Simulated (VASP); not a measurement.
# BaNbNO2 (P4/mmm) in VASP: a series of runs, part 2 of 2

VASP 6.6.1. Earlier steps stand in the parts before.

## (3) Single point, PBEsol+U

The input, INCAR:

```
SYSTEM = BaNbNO2
PREC = Accurate
ENCUT = 520
EDIFF = 1E-6
ISMEAR = 0
SIGMA = 0.01
LREAL = .FALSE.
LASPH = .TRUE.
NELM = 150
ALGO = Normal
ISIF = 2
LWAVE = .FALSE.
LCHARG = .FALSE.
LMAXMIX = 4
LDAU = .TRUE.
LDAUTYPE = 2
LDAUL = -1 2 -1 -1
LDAUU = 0 4 0 0
LDAUJ = 0 0 0 0
LDAUPRINT = 1
GGA = PS
NBANDS = 28
```

The input, KPOINTS:

```
Automatic mesh
0
G
  4 4 4
  0 0 0
```

The input, POSCAR:

```
BaNbNO2
1.0
    4.1690040000      0.0000000000      0.0000000000
    0.0000000000      4.1690040000      0.0000000000
    0.0000000000      0.0000000000      4.1512080000
Ba Nb N O
1 1 1 2
Direct
    0.0000000000      0.0000000000      0.0000000000
    0.5000000000      0.5000000000      0.5000000000
    0.5000000000      0.5000000000      0.0000000000
    0.0000000000      0.5000000000      0.5000000000
    0.5000000000      0.0000000000      0.5000000000
```

Potentials or basis: VASP PAW PBE potentials, release 64 (Ba_sv, Nb_sv, N, O).

Command:

```
$ cat potpaw_PBE.64/Ba_sv/POTCAR potpaw_PBE.64/Nb_sv/POTCAR potpaw_PBE.64/N/POTCAR potpaw_PBE.64/O/POTCAR > POTCAR
$ mpirun -np 1 vasp_std > vasp.out
```

OUTCAR:

```text
SYSTEM = BaNbNO2
   PREC = Accurate
   ENCUT = 520
   EDIFF = 1E-6
   ISMEAR = 0
   LREAL = .FALSE.
   LASPH = .TRUE.
   NELM = 150
   ISIF = 2
   GGA = PS

 ion  position               nearest neighbor table
   1  0.000  0.000  0.000-   4 2.94   5 2.94   4 2.94   5 2.94   4 2.94   4 2.94   5 2.94   5 2.94
                             3 2.95   3 2.95   3 2.95   3 2.95   2 3.61   2 3.61   2 3.61   2 3.61
   2  0.500  0.500  0.500-   3 2.08   3 2.08   5 2.08   4 2.08   5 2.08   4 2.08   1 3.61   1 3.61
                             1 3.61   1 3.61   1 3.61   1 3.61   1 3.61   1 3.61
   3  0.500  0.500  0.000-   2 2.08   2 2.08   1 2.95   1 2.95   1 2.95   1 2.95
   4  0.000  0.500  0.500-   2 2.08   2 2.08   1 2.94   1 2.94   1 2.94   1 2.94
   5  0.500  0.000  0.500-   2 2.08   2 2.08   1 2.94   1 2.94   1 2.94   1 2.94

  LATTYP: Found a simple tetragonal cell.
 ALAT       =     4.1690040000
 C/A-ratio  =     0.9957313545

  Lattice vectors:

 A1 = (   4.1690040000,   0.0000000000,   0.0000000000)
 A2 = (   0.0000000000,   4.1690040000,   0.0000000000)
 A3 = (   0.0000000000,   0.0000000000,   4.1512080000)

Analysis of symmetry for initial positions (statically):
=====================================================================
 Subroutine PRICEL returns:
 Original cell was already a primitive cell.

 Routine SETGRP: Setting up the symmetry group for a
 simple tetragonal supercell.

 Subroutine GETGRP returns: Found 16 space group operations
 (whereof 16 operations were pure point group operations)
 out of a pool of 16 trial point group operations.

The static configuration has the point symmetry D_4h.

Analysis of symmetry for dynamics (positions and initial velocities):
[... 179 lines left out ...]
  o =  0.1587  v =  0.0000  0.3219 -0.0000 -0.9468  0.0000  0.0000  0.0000  0.0000  0.0000  0.0000      0.0000  0.0000  0.0000  0.0000  0.0000  0.0000  0.0000  0.0000  0.0000  0.0000
  o =  0.1587  v =  0.0000  0.0000  0.0000  0.0000  0.0000  0.0000  0.3219 -0.0000 -0.9468  0.0000      0.0000  0.0000  0.0000  0.0000  0.0000  0.0000  0.0000  0.0000  0.0000  0.0000
  o =  0.1902  v =  0.0000  0.0000 -0.0000  0.0000  1.0000  0.0000  0.0000  0.0000  0.0000  0.0000      0.0000  0.0000  0.0000  0.0000  0.0000  0.0000  0.0000  0.0000  0.0000  0.0000
  o =  0.1902  v =  0.0000  0.0000  0.0000  0.0000  0.0000  0.0000  0.0000 -0.0000  0.0000  1.0000      0.0000  0.0000  0.0000  0.0000  0.0000  0.0000  0.0000  0.0000  0.0000  0.0000
  o =  0.2609  v =  0.0000  0.0000  0.0000  0.0000  0.0000  0.0000  0.0000  1.0000 -0.0000  0.0000      0.0000  0.0000  0.0000  0.0000  0.0000  0.0000  0.0000  0.0000  0.0000  0.0000
  o =  0.2609  v =  0.0000  0.0000  1.0000 -0.0000  0.0000  0.0000  0.0000  0.0000  0.0000  0.0000      0.0000  0.0000  0.0000  0.0000  0.0000  0.0000  0.0000  0.0000  0.0000  0.0000

 number of electron      40.0000007 magnetization

 Free energy of the ion-electron system (eV)
  ---------------------------------------------------
  ext. energy  EPLUGINS =         0.00000000
  ---------------------------------------------------
  free energy    TOTEN  =       -40.36246443 eV

  energy without entropy =      -40.36246443  energy(sigma->0) =      -40.36246443

 E-fermi :   5.4245     XC(G=0): -11.2446

 val. band max:        5.3481378873   @ k =   0.0000   0.0000   0.0000
 cond. band min:       5.7300816079   @ k =   0.0000   0.0000   0.0000
 fundamental gap:      0.3819437206
 Fermi energy:         5.4245469350

 k-point     1 :       0.0000    0.0000    0.0000
  band No.  band energies     occupation
      1     -51.3590      2.00000
      2     -27.4819      2.00000
      3     -27.4819      2.00000
      4     -27.1258      2.00000
      5     -20.9072      2.00000
      6     -12.9351      2.00000
[... 547 lines left out ...]
     27      13.4340      0.00000
     28      13.5522      0.00000

------------------------ aborting loop because EDIFF is reached ----------------------------------------

  FORCE on cell =-STRESS in cart. coord.  units (eV):
  Direction    XX          YY          ZZ          XY          YZ          ZX
  --------------------------------------------------------------------------------------
  -------------------------------------------------------------------------------------
  Total       -2.9326909     -2.9326909     -2.5521542      0.0000000      0.0000000      0.0000000
  in kB      -65.1235043    -65.1235043    -56.6732839      0.0000000      0.0000000      0.0000000
  external PRESSURE =     -62.3067642 kB  Pullay stress =       0.0000000 kB

 VOLUME and BASIS-vectors are now :
 -----------------------------------------------------------------------------
  energy-cutoff  :      520.00
  volume of cell :       72.15
      direct lattice vectors                 reciprocal lattice vectors
     4.169004000  0.000000000  0.000000000     0.239865445  0.000000000  0.000000000
     0.000000000  4.169004000  0.000000000     0.000000000  0.239865445  0.000000000
     0.000000000  0.000000000  4.151208000     0.000000000  0.000000000  0.240893735

 POSITION                                       TOTAL-FORCE (eV/Angst)
 -----------------------------------------------------------------------------------
      0.00000      0.00000      0.00000         0.000000      0.000000      0.000000
      2.08450      2.08450      2.07560         0.000000      0.000000      0.000000
      2.08450      2.08450      0.00000         0.000000      0.000000      0.000000
      0.00000      2.08450      2.07560         0.000000      0.000000      0.000000
      2.08450      0.00000      2.07560         0.000000      0.000000      0.000000
 -----------------------------------------------------------------------------------
    total drift:                                0.000000     -0.000000     -0.000000

  FREE ENERGIE OF THE ION-ELECTRON SYSTEM (eV)
  ---------------------------------------------------
  free  energy   TOTEN  =       -40.3624644268 eV

  energy  without entropy=      -40.3624644268  energy(sigma->0) =      -40.36246443
```

OSZICAR:

```text
N       E                     dE             d eps       ncg     rms          rms(c)
DAV:   1     0.338679087300E+03    0.33868E+03   -0.21761E+04  1008   0.141E+03
DAV:   2    -0.236040525053E+02   -0.36228E+03   -0.35102E+03  1352   0.436E+02
DAV:   3    -0.489856344989E+02   -0.25382E+02   -0.25199E+02  1524   0.100E+02
DAV:   4    -0.502095791592E+02   -0.12239E+01   -0.12220E+01  1664   0.198E+01
DAV:   5    -0.502280151220E+02   -0.18436E-01   -0.18430E-01  1436   0.204E+00    0.177E+01
DAV:   6    -0.407001854074E+02    0.95278E+01   -0.55763E+01  1512   0.428E+01    0.846E+00
DAV:   7    -0.404328303392E+02    0.26736E+00   -0.56188E+00  1500   0.124E+01    0.394E+00
DAV:   8    -0.403682640795E+02    0.64566E-01   -0.89773E-01  1716   0.591E+00    0.196E+00
DAV:   9    -0.403609486167E+02    0.73155E-02   -0.12295E-01  1528   0.190E+00    0.839E-01
DAV:  10    -0.403620689081E+02   -0.11203E-02   -0.19542E-02  1576   0.108E+00    0.303E-01
DAV:  11    -0.403624565626E+02   -0.38765E-03   -0.41101E-03  1540   0.493E-01    0.866E-02
DAV:  12    -0.403624501883E+02    0.63743E-05   -0.38905E-04  1492   0.107E-01    0.337E-02
DAV:  13    -0.403624640009E+02   -0.13813E-04   -0.62214E-05  1500   0.654E-02    0.434E-03
DAV:  14    -0.403624644268E+02   -0.42587E-06   -0.52830E-06  1532   0.121E-02
   1 F= -.40362464E+02 E0= -.40362464E+02  d E =-.388728E-29
```

Run time: 81 s. Hardware: 1 thread of AMD EPYC 7R13, shared host; peak memory 0.17 GiB.

Results:

- Free energy: -40.3625 eV
- Pressure: -6.2 GPa
- Band gap on the k mesh: 0.38 eV, direct

Eigenvalues of the final occupation matrices:
```tsv
site	spin	trace	eigenvalues
site 2 d	1	0.87	0.10 0.16 0.16 0.19 0.26
site 2 d	2	0.87	0.10 0.16 0.16 0.19 0.26
```

Caveat: the PAW data sets were made with another functional, which shifts forces and pressure a little; spin-orbit coupling is left out, which moves the levels of the heavy elements.
